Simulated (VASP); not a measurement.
# A single sheet of Bi2Te2S: relaxation and electronic structure, part 2 of 2

Wanted: how a single sheet of Bi2Te2S relaxes, and what it costs to take an electron out.

VASP 6.6.1; PBEsol; plane waves and PAW (S, Bi, Te).

So far. Step 2 (Relaxing the slab): The run ended after 12 ionic steps, 0.050 eV below its first step, once the forces on the free atoms met EDIFFG = -0.03.

## 3. Vacuum level and density of states

A static run writes the electrostatic potential without exchange and correlation (LVHAR), which is flat in the vacuum and gives the level to count from. The dipole correction cancels the field that unlike faces would set up across the vacuum.

Contents of INCAR:

```
SYSTEM = Bi2Te2S
PREC = Normal
ENCUT = 300
EDIFF = 1E-06
NELM = 120
ISMEAR = 0
SIGMA = 0.05
LREAL = .FALSE.
ALGO = Fast
GGA = PS
NBANDS = 29
LORBIT = 11
LWAVE = .FALSE.
LCHARG = .TRUE.
IDIPOL = 3
LDIPOL = .TRUE.
DIPOL = 0.5 0.5 0.507
LVHAR = .TRUE.
LVACPOTAV = .TRUE.
LELF = .TRUE.
NEDOS = 1500
```

Contents of POSCAR:

```
Bi2Te2S
1.0
    4.3168102430      0.0000000000      0.0000000000
   -2.1584051210      3.7384673340      0.0000000000
    0.0000000000      0.0000000000     22.3204654327
S Bi Te
1 2 2
Direct
    0.3333333330      0.6666666670      0.6581588216
    0.0000000000      0.0000000000      0.6037913134
    0.3333333330      0.6666666670      0.4194365360
    0.6666666670      0.3333333330      0.5114045268
    0.0000000000      0.0000000000      0.3411800882
```

Contents of KPOINTS:

```
Automatic mesh
0
Gamma
9 9 1
0 0 0
```

Contents of KPOINTS_OPT:

```
Line mode
14
Line-mode
Reciprocal
  0.00000000   0.00000000   0.00000000 GAMMA
  0.50000000   0.00000000   0.00000000 M

  0.50000000   0.00000000   0.00000000 M
  0.33333333   0.33333333   0.00000000 K

  0.33333333   0.33333333   0.00000000 K
  0.00000000   0.00000000   0.00000000 GAMMA
```

PAW data sets: S, Bi and Te (PBE family, release 64).

Launch:

```
> mpirun -np 2 vasp_std
```

What it wrote:

```text
[banner, memory and clock lines left out]
running    2 mpi-ranks, on    1 nodes
 distrk:  each k-point on    2 cores,    1 groups
 distr:  one band on    1 cores,    2 groups

 POSCAR found type information on POSCAR S BiTe
 POSCAR found :  3 types and       5 ions
 [... a notice as in an earlier step ...]

 LDA part: xc-table for (Slater+PW92), standard interpolation
|                                                                             |
|           W    W    AA    RRRRR   N    N  II  N    N   GGGG   !!!           |
|           W    W   A  A   R    R  NN   N  II  NN   N  G    G  !!!           |
|           W    W  A    A  R    R  N N  N  II  N N  N  G       !!!           |
|           W WW W  AAAAAA  RRRRR   N  N N  II  N  N N  G  GGG   !            |
|           WW  WW  A    A  R   R   N   NN  II  N   NN  G    G                |
|           W    W  A    A  R    R  N    N  II  N    N   GGGG   !!!           |
|                                                                             |
|     The number of bands has been changed from the values supplied in        |
|     The orbitals not found in the WAVECAR file will be initialized with     |
|     random numbers, which is usually adequate. For correlated               |
|     calculations, however, you should redo the groundstate calculation.     |
|     I found NBANDS = 29. Now, NBANDS = 30.                                  |
|                                                                             |

 POSCAR, INCAR and KPOINTS ok, starting setup
 FFT: planning ... GRIDC
 FFT: planning ... GRID_SOFT
 FFT: planning ... GRID
 WAVECAR not read
 entering main loop
       N       E                     dE             d eps       ncg     rms          rms(c)
DAV:   1     0.127932334300E+03    0.12793E+03   -0.63995E+03   720   0.439E+02
DAV:   2    -0.566529133049E+01   -0.13360E+03   -0.12666E+03  1048   0.107E+02
DAV:   3    -0.210367190051E+02   -0.15371E+02   -0.15146E+02   904   0.390E+01
DAV:   4    -0.217856090867E+02   -0.74889E+00   -0.74857E+00   970   0.924E+00
DAV:   5    -0.217983830424E+02   -0.12774E-01   -0.12774E-01  1044   0.140E+00    0.797E+00
RMM:   6    -0.211084197520E+02    0.68996E+00   -0.92231E-01   857   0.245E+00    0.517E+00
RMM:   7    -0.211935900610E+02   -0.85170E-01   -0.17283E-01   846   0.123E+00    0.282E+00
RMM:   8    -0.211652320045E+02    0.28358E-01   -0.89459E-02   949   0.861E-01    0.127E+00
RMM:   9    -0.210438942029E+02    0.12134E+00   -0.20074E-02   856   0.481E-01    0.323E-01
RMM:  10    -0.210442753027E+02   -0.38110E-03   -0.38955E-03  1029   0.231E-01    0.265E-01
RMM:  11    -0.210444149676E+02   -0.13966E-03   -0.52990E-04   970   0.858E-02    0.838E-02
RMM:  12    -0.210444680763E+02   -0.53109E-04   -0.16192E-04   990   0.497E-02    0.181E-02
RMM:  13    -0.210445297172E+02   -0.61641E-04   -0.52650E-05   976   0.266E-02    0.231E-02
RMM:  14    -0.210445848523E+02   -0.55135E-04   -0.21930E-05   960   0.164E-02    0.711E-03
RMM:  15    -0.210446299037E+02   -0.45051E-04   -0.12711E-05   891   0.104E-02    0.689E-03
RMM:  16    -0.210446678171E+02   -0.37913E-04   -0.68804E-06   876   0.706E-03    0.407E-03
RMM:  17    -0.210446837073E+02   -0.15890E-04   -0.19236E-06   837   0.400E-03    0.259E-03
RMM:  18    -0.210447169039E+02   -0.33197E-04   -0.48295E-06   908   0.476E-03    0.113E-03
RMM:  19    -0.210447211281E+02   -0.42242E-05   -0.52297E-07   747   0.205E-03    0.135E-03
RMM:  20    -0.210447300194E+02   -0.88913E-05   -0.45006E-07   796   0.169E-03    0.918E-04
RMM:  21    -0.210447302174E+02   -0.19795E-06   -0.62733E-08   599   0.896E-04
|                                                                             |
|           W    W    AA    RRRRR   N    N  II  N    N   GGGG   !!!           |
|           W    W   A  A   R    R  NN   N  II  NN   N  G    G  !!!           |
|           W    W  A    A  R    R  N N  N  II  N N  N  G       !!!           |
|           W WW W  AAAAAA  RRRRR   N  N N  II  N  N N  G  GGG   !            |
|           WW  WW  A    A  R   R   N   NN  II  N   NN  G    G                |
|           W    W  A    A  R    R  N    N  II  N    N   GGGG   !!!           |
|                                                                             |
|     Did not find any points to average over, which means that no vacuum     |
|     field-free region was found. Please increase the size of  your cell     |
|     in the dimension of the dipole correction to obtain accurate            |
|     workfunction values.                                                    |
|                                                                             |

   1 F= -.21044730E+02 E0= -.21044730E+02  d E =-.104271E-10
 Start KPOINTS_OPT (optional k-point list driver)
k-point batch [1-12\42]
       N       E                     dE             ncg
DAV:   1    -0.173448540761E+03   -0.26369E+04      720
DAV:   2    -0.180943968203E+04   -0.16360E+04     1034
DAV:   3    -0.200053523829E+04   -0.19110E+03      874
DAV:   4    -0.200958284220E+04   -0.90476E+01      966
DAV:   5    -0.200974029643E+04   -0.15745E+00     1042
DAV:   6    -0.200974561105E+04   -0.53146E-02      974
DAV:   7    -0.200974586134E+04   -0.25029E-03     1080
DAV:   8    -0.200974587255E+04   -0.11217E-04      902
DAV:   9    -0.200974587332E+04   -0.77077E-06      616
[...]
k-point batch [37-42\42]
       N       E                     dE             ncg
DAV:   1     0.281411222979E+04   -0.40611E+03      360
DAV:   2     0.196388427589E+04   -0.85023E+03      530
DAV:   3     0.185777362680E+04   -0.10611E+03      436
DAV:   4     0.185326749694E+04   -0.45061E+01      474
DAV:   5     0.185318173943E+04   -0.85758E-01      538
DAV:   6     0.185317906919E+04   -0.26702E-02      488
DAV:   7     0.185317895043E+04   -0.11876E-03      554
DAV:   8     0.185317894516E+04   -0.52687E-05      448
DAV:   9     0.185317894482E+04   -0.34211E-06      304
```

The job ended after 28 s (2 MPI ranks of Intel Xeon 6975P-C (Granite Rapids), shared host; peak memory 0.36 GiB).

OUTCAR, selected parts (step 3):

```text
The static configuration has the point symmetry C_3v.

 Found     12 irreducible k-points:

   k-points           NKPTS =     12   k-points in BZ     NKDIM =     12   number of bands    NBANDS=     30

   NELECT =      28.0000    total number of electrons

 dipolmoment           0.000000      0.000000      0.067499 electrons x Angstroem

 E-fermi :  -1.0476

 k-point     1 :       0.0000    0.0000    0.0000
  band No.  band energies     occupation
    ...
     10      -2.1644      2.00000
     11      -2.1212      2.00000
     12      -1.7576      2.00000
     13      -1.5603      2.00000
     14      -1.5603      2.00000
     15      -0.2419      0.00000
     16       0.4750      0.00000
     17       0.4750      0.00000
     18       1.2137      0.00000
     19       1.5099      0.00000
    ...

 k-point     2 :       0.1111   -0.0000    0.0000
  band No.  band energies     occupation
    ...
     10      -2.4087      2.00000
     11      -2.1532      2.00000
     12      -1.8780      2.00000
     13      -1.5259      2.00000
     14      -1.2803      2.00000
     15      -0.0926      0.00000
     16       0.6716      0.00000
     17       0.7414      0.00000
     18       1.2149      0.00000
     19       1.7189      0.00000
    ...

  Total       -1.4639746     -1.4639746     -0.0388014     -0.0000000      0.0000000      0.0000000
  in kB       -6.5115494     -6.5115494     -0.1725830     -0.0000000      0.0000000      0.0000000
  external PRESSURE =      -4.3985606 kB  Pullay stress =       0.0000000 kB

 POSITION                                       TOTAL-FORCE (eV/Angst)
 -----------------------------------------------------------------------------------
     -0.00000      2.49231     14.69041        -0.000000      0.000000      0.002563
      0.00000      0.00000     13.47690         0.000000     -0.000000      0.004663
     -0.00000      2.49231      9.36202         0.000000     -0.000000      0.009497
      2.15841      1.24616     11.41479         0.000000     -0.000000     -0.012125
      0.00000      0.00000      7.61530         0.000000     -0.000000     -0.004598
 -----------------------------------------------------------------------------------
    total drift:                                0.000005      0.000007      0.002781

  FREE ENERGIE OF THE ION-ELECTRON SYSTEM (eV)
  ---------------------------------------------------
  free  energy   TOTEN  =       -21.0447302174 eV

  energy  without entropy=      -21.0447302173  energy(sigma->0) =      -21.04473022

 vacuum level on the upper side and lower side of the slab         4.972         4.215

 total charge
# of ion       s       p       d       tot
------------------------------------------
    1        1.359   2.276   0.000   3.635
    2        1.814   1.493   0.151   3.459
    3        1.804   1.616   0.137   3.557
    4        1.380   1.984   0.022   3.386
    5        1.397   1.936   0.019   3.352
--------------------------------------------------
tot          7.754   9.305   0.330  17.389

[... 6 parts as in an earlier step ...]

[... 6 further parts left out ...]
```

This step gave:

```
electronic cycles                                 : 21
Fermi energy                                      : -1.048 eV
least gap on mesh and path                        : 1.020 eV
least direct gap on mesh and path                 : 1.188 eV
dipole moment                                     : 0, 0, 0.06750 e·Å
vacuum levels                                     : 4.972, 4.215 eV
ionisation potentials of the upper and lower face : 6.234, 5.477 eV
electron affinities of the upper and lower face   : 5.214, 4.457 eV
```

Electronic bands along the path, in eV, zero at the valence-band top; v1 is the highest filled band, c1 the lowest empty one:

| point | v4 | v3 | v2 | v1 | c1 | c2 | c3 | c4 |
| --- | --- | --- | --- | --- | --- | --- | --- | --- |
| Γ | -0.86 | -0.50 | -0.30 | -0.30 | 1.02 | 1.74 | 1.74 | 2.48 |
| 0.54 of the way | -1.12 | -0.87 | -0.37 | -0.25 | 1.47 | 2.40 | 2.42 | 3.30 |
| M | -1.59 | -0.86 | -0.70 | -0.55 | 1.45 | 2.57 | 2.66 | 3.45 |
| 0.46 of the way | -1.94 | -0.84 | -0.53 | -0.37 | 1.94 | 2.48 | 2.67 | 3.82 |
| K | -2.18 | -1.07 | -0.36 | -0.28 | 2.38 | 2.58 | 2.73 | 4.47 |
| 0.46 of the way | -1.55 | -0.59 | -0.38 | -0.17 | 1.62 | 2.51 | 2.62 | 3.09 |
| Γ | -0.86 | -0.50 | -0.30 | -0.30 | 1.02 | 1.74 | 1.74 | 2.48 |

Of the projections kept (S, Bi, Te), the largest for each band there; the rest of the weight can lie on other orbitals:

| point | v4 | v3 | v2 | v1 | c1 | c2 | c3 | c4 |
| --- | --- | --- | --- | --- | --- | --- | --- | --- |
| Γ | S 0.76 | Te 0.61 | Te 0.81 | Te 0.81 | Bi 0.72 | Bi 0.72 | Bi 0.72 | Bi 0.65 |
| M | Bi 0.37 | Te 0.53 | Te 0.46 | Te 0.77 | Bi 0.68 | Bi 0.61 | Bi 0.53 | Bi 0.57 |
| K | Bi 0.44 | Te 0.71 | Te 0.56 | Te 0.50 | Bi 0.56 | Bi 0.56 | Bi 0.62 | Bi 0.56 |
| Γ | S 0.76 | Te 0.61 | Te 0.81 | Te 0.81 | Bi 0.72 | Bi 0.72 | Bi 0.72 | Bi 0.65 |

The density of states has structure finer than the step of the table below, so its rows give means over 1 eV, whole bins alone (the curve runs from -12.0 to 8.93 eV). Peaks (eV: height): total -0.9: 8.88, -0.5: 10.7, 2.6: 10.2, 7.4: 10.3; S s -11.6: 1.55, -11.4: 0.303, -10.4: 0.933, -9.1: 0.304; S p -0.9: 1.18, -0.6: 1.38, -0.5: 1.64, 2.6: 0.977; Bi s -10.8: 1.58, -10.4: 2.45, -9.6: 1.68, -9.1: 2.34; Bi p 1.9: 2.38, 2.2: 2.68, 2.6: 3.24, 4.0: 2.03.

Means over bins of 0.083 eV. Table of density of states by energy, zero at the valence-band top; means over each step; 7 of 9 lines; values in states/eV/cell:

| energy (eV) | total | S s | S p | Bi s | Bi p | Bi d | Te s |
| --- | --- | --- | --- | --- | --- | --- | --- |
| -11 | 1.63 | 0.115 | 0.00234 | 0.606 | 0.0317 | 0.00298 | 0.447 |
| -10 | 2.94 | 0.226 | 0.0153 | 0.755 | 0.0668 | 0.0104 | 1.11 |
| -9 | 2.05 | 0.148 | 0.0105 | 0.793 | 0.0353 | 0.00539 | 0.635 |
| -8 | 0.526 | 0.0316 | 0.00294 | 0.225 | 0.00749 | 1.6e-4 | 0.173 |
| -7 | 0.0551 | 0.00508 | 2.6e-4 | 0.0245 | 1.9e-4 | 2.8e-6 | 0.0171 |
| -6 | 0 | 0 | 0 | 0 | 0 | 0 | 0 |
| -5 | 0.0102 | 8.3e-5 | 4.7e-4 | 0 | 0.00253 | 2.3e-5 | 9.1e-5 |
| -4 | 2.07 | 0.00951 | 0.145 | 0.00302 | 0.533 | 0.00851 | 0.0124 |
| -3 | 4.34 | 0.0138 | 0.530 | 0.0248 | 1.09 | 0.0331 | 0.0474 |
| -2 | 4.27 | 0.0192 | 0.521 | 0.0284 | 0.979 | 0.0446 | 0.0498 |
| -1 | 4.31 | 0.00803 | 0.628 | 0.0924 | 0.275 | 0.112 | 0.0152 |
| 0 | 3.06 | 0.00187 | 0.419 | 0.177 | 0.0577 | 0.0668 | 0.00354 |
| 1 | 0.627 | 0.0123 | 0.0139 | 0.00513 | 0.260 | 0.00639 | 0.0244 |
| 2 | 3.39 | 0.0289 | 0.210 | 0.0219 | 1.26 | 0.0555 | 0.0826 |
| 3 | 3.62 | 0.0163 | 0.253 | 0.0329 | 1.25 | 0.0467 | 0.0515 |
| 4 | 3.40 | 0.0142 | 0.174 | 0.00806 | 1.06 | 0.107 | 0.0207 |
| 5 | 3.03 | 0.0128 | 0.158 | 0.00483 | 0.629 | 0.160 | 0.0128 |
| 6 | 3.04 | 0.00558 | 0.0330 | 0.00574 | 0.0810 | 0.212 | 0.00990 |
| 7 | 5.79 | 0.00621 | 0.111 | 0.0138 | 0.147 | 0.459 | 0.0211 |
| 8 | 5.46 | 0.00712 | 0.0616 | 0.0267 | 0.150 | 0.407 | 0.0262 |

The planar average of the electrostatic potential oscillates, so the rows of the table below give means over windows of 1 Å about each position, cut where the curve ends. Its maxima inside the range that stand out by 2 % of the span (Å: eV): 8.5: -4.06, 10.5: -0.577, 12.4: -0.559. Its minima: 7.7: -10.7, 9.3: -8.86, 11.4: -10.4, 13.5: -8.85.

Zero at the Fermi level. Planar average of the electrostatic potential against height; means over each step:

| height (Å) | planar average of the electrostatic potential (eV) |
| --- | --- |
| 0 | 5.50 |
| 1 | 5.26 |
| 2 | 5.26 |
| 3 | 5.26 |
| 4 | 5.26 |
| 5 | 5.22 |
| 6 | 4.60 |
| 7 | -3.27 |
| 8 | -7.89 |
| 9 | -7.03 |
| 10 | -4.31 |
| 11 | -6.54 |
| 12 | -4.88 |
| 13 | -5.51 |
| 14 | -8.04 |
| 15 | -2.97 |
| 16 | 5.21 |
| 17 | 5.98 |
| 18 | 6.02 |
| 19 | 6.02 |
| 20 | 6.02 |
| 21 | 6.02 |
| 22 | 6.01 |

Density of states in the PAW spheres, an atom over height of the layer and energy from the Fermi level.

Ten even steps from '_' (0.00 states/eV) to '@' (1.24 states/eV), each cell a mean:
```
__________
__________
++..**..++
##::@@::@@
==::++..++
::::....::
====::::--
==++::--==
--++::++++
--==::++==
..--::==--
__::::::..
__....::..
__......__
__________
__________
__________
__________
__________
__________
__________
__________
```
Columns: height of the layer (Å) from 7.6 to 14.7 (not evenly spaced); rows upwards: energy from the Fermi level (eV) from -7.9 to 0.5.

Electrostatic potential energy in the ca plane at fractional y = 0.000, with atoms of Bi and Te within 0.2 Å of it. With pseudopotentials it is smooth inside the atoms' cores, unlike the true potential.

Values in eV, 6 rows by 16 columns, each cell a mean:
```
 -5 -55 -31   2   3   3 -13 -51 -24   2   5   5   5   5   5   5
  2  -8  -3   0   2   1  -1 -12  -3   3   5   5   5   5   5   5
  4   3   0  -4   0  -2   1   2   1   3   5   5   5   5   5   5
  4   2   0  -3   0  -1   1   1   1   3   5   5   5   5   5   5
  1 -20  -9   1   2   2  -3 -23  -8   3   5   5   5   5   5   5
 -8 -59 -37   1   3   3 -16 -57 -29   2   4   5   5   5   5   5
```
Columns run along c (16.0 Å, from fractional 0.27 to 0.99 of the cell; values clipped at the 3rd and 97th percentile), rows up along a (4.3 Å). Atoms in or near the plane, at fractional coordinates: Bi at (0.60, 0.00), Te at (0.34, 0.00).

ELF in the ca plane at fractional y = 0.000, with atoms of Bi and Te within 0.2 Å of it. It is the smooth field of the valence electrons, not physical close to the nuclei.

Ten even steps from '0' (0.00) to '9' (0.95), each cell a mean:
```
00000000001413589997678752000001379999973100
00000000000002478998888741001111258999752100
00000000000001357888887532112344335676532210
00000000000000013456654444334677532223445432
00000000000000000112223455445788742113566653
00000000000000000001112456445788742013566654
00000000000000012344443444334677632123455544
00000000000101245778776432223555433454433221
00000000000002468999888631101222247898642100
00000000000013579998778742000001379999973100
00000000000013689997567752000001389999984100
```
Columns run along c (16.0 Å, from fractional 0.02 to 0.74 of the cell), rows up along a (4.3 Å). Atoms in or near the plane, at fractional coordinates: Bi at (0.60, 0.00), Te at (0.34, 0.00).

Valence density in the ca plane at fractional y = 0.000, with atoms of Bi and Te within 0.2 Å of it. It is the smooth field of the valence electrons, not physical close to the nuclei.

Values in e/Å³, 6 rows by 16 columns, each cell a mean:
```
0.25 0.30 0.39 0.10 0.03 0.05 0.21 0.22 0.23 0.04 0.00 0.00 0.00 0.00 0.00 0.00
0.09 0.30 0.26 0.12 0.09 0.13 0.14 0.22 0.18 0.06 0.01 0.00 0.00 0.00 0.00 0.00
0.02 0.06 0.12 0.18 0.19 0.25 0.14 0.09 0.18 0.10 0.01 0.00 0.00 0.00 0.00 0.00
0.03 0.09 0.13 0.16 0.16 0.22 0.13 0.11 0.17 0.09 0.01 0.00 0.00 0.00 0.00 0.00
0.12 0.39 0.32 0.11 0.07 0.10 0.16 0.26 0.20 0.05 0.01 0.00 0.00 0.00 0.00 0.00
0.28 0.14 0.36 0.11 0.03 0.05 0.22 0.16 0.23 0.04 0.00 0.00 0.00 0.00 0.00 0.00
```
Columns run along c (16.0 Å, from fractional 0.27 to 0.99 of the cell), rows up along a (4.3 Å). Atoms in or near the plane, at fractional coordinates: Bi at (0.60, 0.00), Te at (0.34, 0.00).

The density of states holds every band computed, so its fall toward the upper end of the range is no gap.

The map of layer states is cut here 0.5 eV above the Fermi level, so it leaves out the states above that.

The vacuum level lies 6.23 eV above the highest filled level at the upper face; the two faces differ by 0.76 eV, the step that the slab's dipole of 0.067 e·Å makes.

VASP counts the dipole in electrons times Å, so a positive number points the physical dipole along −c.

The program found no field-free point at its default tolerance, but its printed level agrees with the flat part of the planar average.

## 4. Derived quantities

This step: slab, PBEsol; plane waves and PAW (VASP 6.6.1).

This step runs nothing: it gathers the runs above.

Numbers from this step:

* ionisation potential at the upper face: 6.234 eV

## 5. Results

- ionisation potential of the slab: 6.23 eV

In words: The ionisation potential is 6.23 eV at the upper face and 5.48 eV at the lower. The atom that ends on top (S) moved inwards by 0.13 Å, counted from the mean of all atoms. Semilocal band edges put the ionisation potential too low and the gap too small. Spin-orbit coupling is left out, which matters for the heavy elements here. The cell in the plane was kept as given and was not relaxed here. The slab has a gap, so the level below the vacuum is counted from the highest filled level.

[Lines on the potential files, build, host, timing and source positions are cut from VASP's logs without a mark.]

[Logs are printed without paths, hosts, clocks, repeated set-up lines and the standing remarks that a program may print on its own settings, such as how far it seeks lower states.]

[Hosts, paths, dates, database ids (printed as entryN), source tags and the programs' standing remarks are cut or masked in the printed files.]

[In band tables of VASP the shares of atoms and orbitals are scaled to a sum of 1 inside the atoms' spheres.]

[Runs that stopped without an error message from VASP are left out.]
